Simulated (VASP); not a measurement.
# SiO₂: relaxation of the cell, by functional

SiO₂, P3_121 (no. 152), 9 atoms in the cell.

| Functional | Volume (A^3) | Pressure left (GPa) | Ionic steps | SCF steps in all | Time (s) |
|---|---|---|---|---|---|
| LDA | 110.143 | 0.00 | 67 | 415 | 1822 |
| PBEsol | 115.742 | 0.00 | 33 | 262 | 1652 |

## Input of the first row

INCAR.step1:
```
PREC = Accurate ; ENCUT = 720
EDIFF = 1E-8 ; ISMEAR = 0
SIGMA = 0.02 ; LREAL = F
LASPH = T ; ALGO = Normal
NELM = 120 ; LWAVE = F
LCHARG = F ; GGA = CA
IBRION = 2 ; ISIF = 3
NSW = 60 ; EDIFFG = -0.005
KPAR = 4
```

INCAR.step2, as INCAR.step1 but for:
```
- IBRION = 2
- EDIFFG = -0.005
+ IBRION = 1
+ EDIFFG = -0.001
```

KPOINTS:
```
k-points
0
Gamma
  8 8 6
```

POSCAR.step1:
```
SiO2
1.0
    4.9149661767      0.0000000000      0.0000000000
   -2.4574830884      4.2564855678      0.0000000000
    0.0000000000      0.0000000000      5.4313011400
Si O
3 6
Direct
    0.4689114100      0.0000000000      0.3333333333
    0.0000000000      0.4689114100      0.6666666667
    0.5310885900      0.5310885900      0.0000000000
    0.8558288200      0.5866057100      0.8817756867
    0.7307768900      0.1441711800      0.5484423533
    0.4133942900      0.2692231100      0.2151090200
    0.1441711800      0.7307768900      0.4515576467
    0.5866057100      0.8558288200      0.1182243133
    0.2692231100      0.4133942900      0.7848909800
```

Commands (each step's output is kept before the next begins):
```
cat potpaw_LDA.64/Si/POTCAR potpaw_LDA.64/O/POTCAR > POTCAR
cp INCAR.step1 INCAR
cp POSCAR.step1 POSCAR
mpirun -np 4 vasp_std > vasp.out
cp CONTCAR POSCAR
cp INCAR.step2 INCAR
mpirun -np 4 vasp_std > vasp.out
```

Changes of the last row against the first:
```
(all steps)
- GGA = CA
+ GGA = PS
- cat potpaw_LDA.64/Si/POTCAR potpaw_LDA.64/O/POTCAR > POTCAR
+ cat potpaw_PBE.64/Si/POTCAR potpaw_PBE.64/O/POTCAR > POTCAR
```

VASP 6.6.1 took 1822 s on 4 cores (Intel Xeon Platinum 8259CL @ 2.50GHz (Skylake/Cascade Lake)), a shared host.
